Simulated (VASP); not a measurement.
# GaSb (F-43m) in VASP: a series of runs

GaSb is run at these levels: r2SCAN, PBE0; tasks: single point.

All numbers are computed with VASP 6.6.1; they aren't measurements. Logs are shortened: lines on timing, memory, paths and dates and some standing lists are left out, and cuts for length are marked.

**1. The cell of the first run**

The structure is cubic, space group F-43m (No. 216). The conventional cell has a = 6.118 Å, b = 6.118 Å, c = 6.118 Å, α = 90.00°, β = 90.00°, γ = 90.00°. Ga (site symmetry -43m) has 4 Sb at 2.65 Å within 3.5 Å. Sb (site symmetry -43m) has 4 Ga at 2.65 Å within 3.5 Å.

**2. Single point, r2SCAN**

POSCAR reads:

```
GaSb
1.0
    0.0000000000      3.0590000000      3.0590000000
    3.0590000000      0.0000000000      3.0590000000
    3.0590000000      3.0590000000      0.0000000000
Ga Sb
1 1
Direct
    0.0000000000      0.0000000000      0.0000000000
    0.2500000000      0.2500000000      0.2500000000
```

INCAR.step1 reads:

```
SYSTEM = GaSb
PREC     = Accurate       ! precision mode
ENCUT    = 520            ! plane-wave cutoff, eV
ISMEAR   = 0              ! smearing method
SIGMA    = 0.01           ! smearing width, eV
LREAL    = .FALSE.        ! projectors in reciprocal space
LASPH    = .TRUE.         ! aspherical terms in the spheres
NELM     = 100            ! most SCF steps
NBANDS   = 16             ! bands
GGA      = PE             ! functional
ALGO     = Normal         ! electronic algorithm
EDIFF    = 1E-4           ! SCF threshold, eV
LWAVE    = .TRUE.         ! write WAVECAR
LCHARG   = .FALSE.        ! write CHGCAR
LUSENCCL = .FALSE.
```

INCAR.step2 reads:

```
SYSTEM = GaSb
PREC     = Accurate       ! precision mode
ENCUT    = 520            ! plane-wave cutoff, eV
EDIFF    = 1E-6           ! SCF threshold, eV
ISMEAR   = 0              ! smearing method
SIGMA    = 0.01           ! smearing width, eV
LREAL    = .FALSE.        ! projectors in reciprocal space
LASPH    = .TRUE.         ! aspherical terms in the spheres
NELM     = 100            ! most SCF steps
ALGO     = Normal         ! electronic algorithm
ISIF     = 2              ! what is computed and relaxed
LWAVE    = .FALSE.        ! write WAVECAR
LCHARG   = .FALSE.        ! write CHGCAR
METAGGA  = R2SCAN         ! meta-GGA
LMIXTAU  = .TRUE.       
NBANDS   = 16             ! bands
ISTART   = 1            
LUSENCCL = .FALSE.
```

KPOINTS reads:

```
Automatic mesh
0
G
  4 4 4
  0 0 0
```

Potentials or basis: VASP PAW PBE potentials, release 64 (Ga_d, Sb).

Command:

```sh
cat potpaw_PBE.64/Ga_d/POTCAR potpaw_PBE.64/Sb/POTCAR > POTCAR
cp INCAR.step1 INCAR
mpirun -np 1 vasp_std > vasp.out
cp INCAR.step2 INCAR
mpirun -np 1 vasp_std > vasp.out
```

OUTCAR:

```text
SYSTEM = GaSb
   PREC = Accurate
   ENCUT = 520
   EDIFF = 1E-6
   ISMEAR = 0
   LREAL = .FALSE.
   LASPH = .TRUE.
   NELM = 100
   ISIF = 2
   METAGGA = R2SCAN
   ISTART = 1

 ion  position               nearest neighbor table
   1  0.000  0.000  0.000-   2 2.65   2 2.65   2 2.65   2 2.65
   2  0.250  0.250  0.250-   1 2.65   1 2.65   1 2.65   1 2.65

  LATTYP: Found a face centered cubic cell.
 ALAT       =     6.1180000000

  Lattice vectors:

 A1 = (   0.0000000000,   3.0590000000,   3.0590000000)
 A2 = (   3.0590000000,   0.0000000000,   3.0590000000)
 A3 = (   3.0590000000,   3.0590000000,   0.0000000000)

Analysis of symmetry for initial positions (statically):
=====================================================================
 Subroutine PRICEL returns:
 Original cell was already a primitive cell.

 Routine SETGRP: Setting up the symmetry group for a
 face centered cubic supercell.

 Subroutine GETGRP returns: Found 24 space group operations
 (whereof 24 operations were pure point group operations)
 out of a pool of 48 trial point group operations.

The static configuration has the point symmetry T_d .

Analysis of symmetry for dynamics (positions and initial velocities):
=====================================================================
 Subroutine PRICEL returns:
 Original cell was already a primitive cell.

 Routine SETGRP: Setting up the symmetry group for a
 face centered cubic supercell.

 Subroutine GETGRP returns: Found 24 space group operations
 (whereof 24 operations were pure point group operations)
 out of a pool of 48 trial point group operations.

The dynamic configuration has the point symmetry T_d .

 Subroutine INISYM returns: Found 24 space group operations
 (whereof 24 operations are pure point group operations),
 and found     1 'primitive' translations

----------------------------------------------------------------------------------------

                                     Primitive cell

  volume of cell :      57.2491

  direct lattice vectors                    reciprocal lattice vectors
     0.000000000  3.059000000  3.059000000    -0.163452109  0.163452109  0.163452109
     3.059000000  0.000000000  3.059000000     0.163452109 -0.163452109  0.163452109
     3.059000000  3.059000000  0.000000000     0.163452109  0.163452109 -0.163452109

  length of vectors
     4.326079287  4.326079287  4.326079287     0.283107357  0.283107357  0.283107357

  position of ions in fractional coordinates (direct lattice)
     0.000000000  0.000000000  0.000000000
     0.250000000  0.250000000  0.250000000

  ion indices of the primitive-cell ions
   primitive index   ion index
                 1           1
                 2           2

----------------------------------------------------------------------------------------

 KPOINTS: Automatic mesh

Automatic generation of k-mesh.
 Grid dimensions read from file:
 generate k-points for:    4    4    4

 Generating k-lattice:

  Cartesian coordinates                     Fractional coordinates (reciprocal lattice)
    -0.040863027  0.040863027  0.040863027     0.250000000  0.000000000  0.000000000
     0.040863027 -0.040863027  0.040863027     0.000000000  0.250000000  0.000000000
     0.040863027  0.040863027 -0.040863027     0.000000000  0.000000000  0.250000000

  Length of vectors
     0.070776839  0.070776839  0.070776839

  Shift w.r.t. Gamma in fractional coordinates (k-lattice)
     0.000000000  0.000000000  0.000000000

 Subroutine IBZKPT returns following result:
 ===========================================

 Found      8 irreducible k-points:

 Following reciprocal coordinates:
            Coordinates               Weight
  0.000000  0.000000  0.000000      1.000000
  0.250000  0.000000  0.000000      8.000000
  0.500000  0.000000  0.000000      4.000000
  0.250000  0.250000  0.000000      6.000000
  0.500000  0.250000  0.000000     24.000000
 -0.250000  0.250000  0.000000     12.000000
  0.500000  0.500000  0.000000      3.000000
 -0.250000  0.500000  0.250000      6.000000
   k-points           NKPTS =      8   k-points in BZ     NKDIM =      8   number of bands    NBANDS=     16
   number of dos      NEDOS =    301   number of ions     NIONS =      2
   total plane-waves  NPLWV =  32768
   dimension x,y,z NGX =    32 NGY =   32 NGZ =   32
   dimension x,y,z NGXF=    64 NGYF=   64 NGZF=   64
   ions per type =               1   1
   NGX,Y,Z   is equivalent  to a cutoff of  12.30, 12.30, 12.30 a.u.
   NGXF,Y,Z  is equivalent  to a cutoff of  24.59, 24.59, 24.59 a.u.
 SYSTEM =  GaSb
   PREC   = accura    normal or accurate (medium, high low for compatibility)
   ISTART =      1    job   : 0-new  1-cont  2-samecut
   ICHARG =      0    charge: 1-file 2-atom 10-const
   ISPIN  =      1    spin polarized calculation?
   LNONCOLLINEAR =      F non collinear calculations
   LSORBIT =      F    spin-orbit coupling
   LASPH  =      T    aspherical Exc in radial PAW
   ENCUT  =  520.0 eV  38.22 Ry    6.18 a.u.   8.04  8.04  8.04*2*pi/ulx,y,z
   NELM   =    100;   NELMIN=  2; NELMDL=  0     # of ELM steps
   EDIFF  = 0.1E-05   stopping-criterion for ELM
   LREAL  =      F    real-space projection
   EDIFFG = 0.1E-04   stopping-criterion for IOM
   NSW    =      0    number of steps for IOM
   IBRION =     -1    ionic relax: 0-MD 1-quasi-New 2-CG
   NFREE  =      0    steps in history (QN), initial steepest desc. (CG)
   ISIF   =      2    stress and relaxation
   ISYM   =      2    0-nonsym 1-usesym 2-fastsym
   POTIM  = 0.5000    time-step for ionic-motion
   TEBEG  =    0.0;   TEEND  =   0.0 temperature during run
   PSTRESS=    0.0 pullay stress
   NELECT =      18.0000    total number of electrons
   NUPDOWN=      -1.0000    fix difference up-down
   EMIN   =  10.00;   EMAX   =-10.00  energy-range for DOS
   EFERMI =   0.00;   METHOD = LEGACY
   ISMEAR =     0;   SIGMA  =   0.01  broadening in eV -4-tet -1-fermi 0-gaus
   EFERMI_NEDOS =   21; number of points for ismear=-14 and -15
   IALGO  =     38    algorithm
   IMIX   =      4    mixing-type and parameters
     AMIX     =   0.40;   BMIX     =  1.00
     AMIX_MAG =   1.60;   BMIX_MAG =  1.00
  volume/ion in A,a.u.               =      28.62       193.17
  Fermi-wavevector in a.u.,A,eV,Ry     =   1.113208  2.103657 16.860766  1.239231
  Thomas-Fermi vector in A             =   2.249790
   LORBIT       =      0    0 simple, 1 ext, 2 COOP (PROOUT), +10 PAW based schemes
   METAGGA = R2SCAN    functional components
   LHFCALC =     F    Hartree Fock is set to
   AEXX    =    0.0000 exact exchange contribution
   IVDW    =     0    specifies the selected vdW correction
   LEPSILON=     F    determine dielectric tensor
   LRPA    =     F    only Hartree local field effects (RPA)
 non-spin polarized calculation
 Gauss-broadening in eV      SIGMA  =   0.01
  energy-cutoff  :      520.00
  volume of cell :       57.25
 maximum number of plane-waves:      1572
   NGX = 17   NGY = 17   NGZ = 17

 number of electron      17.9999986 magnetization

 Free energy of the ion-electron system (eV)
  ---------------------------------------------------
  ext. energy  EPLUGINS =         0.00000000
  ---------------------------------------------------
  free energy    TOTEN  =       -37.42291183 eV

  energy without entropy =      -37.42291183  energy(sigma->0) =      -37.42291183

 E-fermi :   4.7851     XC(G=0):  -9.7016

 val. band max:        4.7185038318   @ k =   0.0000   0.0000   0.0000
 cond. band min:       5.1668203884   @ k =   0.0000   0.0000   0.0000
 fundamental gap:      0.4483165566
 Fermi energy:         4.7850606735

 k-point     1 :       0.0000    0.0000    0.0000
  band No.  band energies     occupation
      1     -10.8205      2.00000
      2     -10.8205      2.00000
      3     -10.8204      2.00000
      4     -10.7641      2.00000
      5     -10.7641      2.00000
      6      -7.2097      2.00000
[... 8 lines left out ...]
     15      13.7202      0.00000
     16      13.7202      0.00000

 k-point     2 :       0.2500    0.0000    0.0000
  band No.  band energies     occupation
      1     -10.8354      2.00000
      2     -10.8141      2.00000
      3     -10.8140      2.00000
      4     -10.7645      2.00000
      5     -10.7645      2.00000
      6      -6.5587      2.00000
[... 8 lines left out ...]
     15      12.7276      0.00000
     16      12.7276      0.00000

 k-point     3 :       0.5000    0.0000    0.0000
  band No.  band energies     occupation
      1     -10.8497      2.00000
      2     -10.8087      2.00000
      3     -10.8086      2.00000
      4     -10.7638      2.00000
      5     -10.7638      2.00000
      6      -5.4848      2.00000
[... 8 lines left out ...]
     15      15.2021      0.00000
     16      15.2021      0.00000

 k-point     4 :       0.2500    0.2500    0.0000
  band No.  band energies     occupation
      1     -10.8460      2.00000
      2     -10.8073      2.00000
      3     -10.8073      2.00000
      4     -10.7698      2.00000
      5     -10.7618      2.00000
      6      -6.3263      2.00000
[... 8 lines left out ...]
     15      14.3876      0.00000
     16      14.5693      0.00000

 k-point     5 :       0.5000    0.2500    0.0000
  band No.  band energies     occupation
      1     -10.8575      2.00000
      2     -10.8026      2.00000
      3     -10.8008      2.00000
      4     -10.7703      2.00000
      5     -10.7621      2.00000
      6      -5.1628      2.00000
[... 8 lines left out ...]
     15      15.3531      0.00000
     16      15.8172      0.00000

 k-point     6 :      -0.2500    0.2500    0.0000
  band No.  band energies     occupation
      1     -10.8501      2.00000
      2     -10.8066      2.00000
      3     -10.8061      2.00000
      4     -10.7658      2.00000
      5     -10.7650      2.00000
      6      -5.6144      2.00000
[... 8 lines left out ...]
     15      13.8213      0.00000
     16      15.9173      0.00000

 k-point     7 :       0.5000    0.5000    0.0000
  band No.  band energies     occupation
      1     -10.8682      2.00000
      2     -10.7937      2.00000
      3     -10.7937      2.00000
      4     -10.7769      2.00000
      5     -10.7595      2.00000
      6      -4.5904      2.00000
[... 8 lines left out ...]
     15      16.1886      0.00000
     16      16.6068      0.00000

 k-point     8 :      -0.2500    0.5000    0.2500
  band No.  band energies     occupation
      1     -10.8613      2.00000
      2     -10.8020      2.00000
      3     -10.7955      2.00000
      4     -10.7706      2.00000
      5     -10.7635      2.00000
      6      -4.5426      2.00000
[... 8 lines left out ...]
     15      15.3166      0.00000
     16      16.7430      0.00000

------------------------ aborting loop because EDIFF is reached ----------------------------------------

  FORCE on cell =-STRESS in cart. coord.  units (eV):
  Direction    XX          YY          ZZ          XY          YZ          ZX
  --------------------------------------------------------------------------------------
  -------------------------------------------------------------------------------------
  Total        0.2485867      0.2485867      0.2485867     -0.0000000      0.0000000      0.0000000
  in kB        6.9569673      6.9569673      6.9569673     -0.0000000      0.0000000      0.0000000
  external PRESSURE =       6.9569673 kB  Pullay stress =       0.0000000 kB

 VOLUME and BASIS-vectors are now :
 -----------------------------------------------------------------------------
  energy-cutoff  :      520.00
  volume of cell :       57.25
      direct lattice vectors                 reciprocal lattice vectors
     0.000000000  3.059000000  3.059000000    -0.163452109  0.163452109  0.163452109
     3.059000000  0.000000000  3.059000000     0.163452109 -0.163452109  0.163452109
     3.059000000  3.059000000  0.000000000     0.163452109  0.163452109 -0.163452109

 POSITION                                       TOTAL-FORCE (eV/Angst)
 -----------------------------------------------------------------------------------
      0.00000      0.00000      0.00000        -0.000000     -0.000000     -0.000000
      1.52950      1.52950      1.52950         0.000000      0.000000      0.000000
 -----------------------------------------------------------------------------------
    total drift:                               -0.000002     -0.000002     -0.000002

  FREE ENERGIE OF THE ION-ELECTRON SYSTEM (eV)
  ---------------------------------------------------
  free  energy   TOTEN  =       -37.4229118325 eV

  energy  without entropy=      -37.4229118325  energy(sigma->0) =      -37.42291183
```

Run time: 30 s. Hardware: 1 × NVIDIA H100 80GB with 1 thread of AMD EPYC 7R13 (Zen 3), shared host; peak memory 1.3 GiB.

What came out:

```
Free energy            : -37.4229 eV
Pressure               : 0.7 GPa
Band gap on the k mesh : 0.45 eV, direct
```

Caveat: the k points lie up to 0.44 Å⁻¹ apart; the PAW data sets were made with another functional, which shifts forces and pressure a little; spin-orbit coupling is left out, which moves the levels of the heavy elements. r2SCAN opens gaps a little over a GGA but as a rule still falls short of measured ones.

**3. Single point, PBE0**

POSCAR is that of step 2.

INCAR.step1 reads:

```
SYSTEM = GaSb
PREC     = Accurate       ! precision mode
ENCUT    = 520            ! plane-wave cutoff, eV
EDIFF    = 1E-5           ! SCF threshold, eV
ISMEAR   = 0              ! smearing method
SIGMA    = 0.01           ! smearing width, eV
LREAL    = .False.        ! projectors in reciprocal space
LASPH    = .True.         ! aspherical terms in the spheres
NELM     = 100            ! most SCF steps
ALGO     = Normal         ! electronic algorithm
ISIF     = 2              ! what is computed and relaxed
LWAVE    = .True.         ! write WAVECAR
LCHARG   = .False.        ! write CHGCAR
GGA      = PE             ! functional
NBANDS   = 16             ! bands
LUSENCCL = .False.
```

INCAR.step2 reads:

```
SYSTEM = GaSb
PREC     = Accurate       ! precision mode
ENCUT    = 520            ! plane-wave cutoff, eV
EDIFF    = 1E-7           ! SCF threshold, eV
ISMEAR   = 0              ! smearing method
SIGMA    = 0.01           ! smearing width, eV
LREAL    = .False.        ! projectors in reciprocal space
LASPH    = .True.         ! aspherical terms in the spheres
NELM     = 100            ! most SCF steps
ALGO     = Normal         ! electronic algorithm
ISIF     = 2              ! what is computed and relaxed
LWAVE    = .False.        ! write WAVECAR
LCHARG   = .False.        ! write CHGCAR
GGA      = PE             ! functional
LHFCALC  = .True.         ! exact exchange
AEXX     = 0.25           ! exact-exchange fraction
PRECFOCK = Normal       
ISTART   = 1            
NBANDS   = 16             ! bands
LUSENCCL = .False.
```

KPOINTS reads:

```
Automatic mesh
0
Gamma
  4 4 4
  0 0 0
```

Potentials or basis: VASP PAW PBE potentials, release 64 (Ga_d, Sb).

Command:

```sh
cat potpaw_PBE.64/Ga_d/POTCAR potpaw_PBE.64/Sb/POTCAR > POTCAR
cp INCAR.step1 INCAR
mpirun -np 1 vasp_std > vasp.out
cp INCAR.step2 INCAR
mpirun -np 1 vasp_std > vasp.out
```

It took 14 min on 1 × NVIDIA H100 80GB with 1 thread of AMD EPYC 7R13 (Zen 3), shared host; peak memory 1.2 GiB.

Results (log left out):

```yaml
Free_energy: -9.6990 eV
Pressure: 0.0 GPa
Band_gap_on_the_k_mesh: 1.60 eV, direct
```

Levels at points of the mesh, in eV from the valence-band top:
```
           k point  band 6  band 7  band 8  band 9  band 10  band 11  band 12  band 13
(0.00, 0.00, 0.00)  -12.60    0.00    0.00    0.00     1.60     4.21     4.21     4.21
(0.50, 0.00, 0.00)  -10.80   -6.96   -1.25   -1.25     1.79     5.22     5.22     8.03
(0.50, 0.50, 0.00)   -9.86   -7.44   -2.82   -2.82     2.21     2.54    10.67    10.67
```

Caveat: the k points lie up to 0.44 Å⁻¹ apart; the PAW data sets were made with another functional, which shifts forces and pressure a little; spin-orbit coupling is left out, which moves the levels of the heavy elements. A k mesh can miss the band edges.
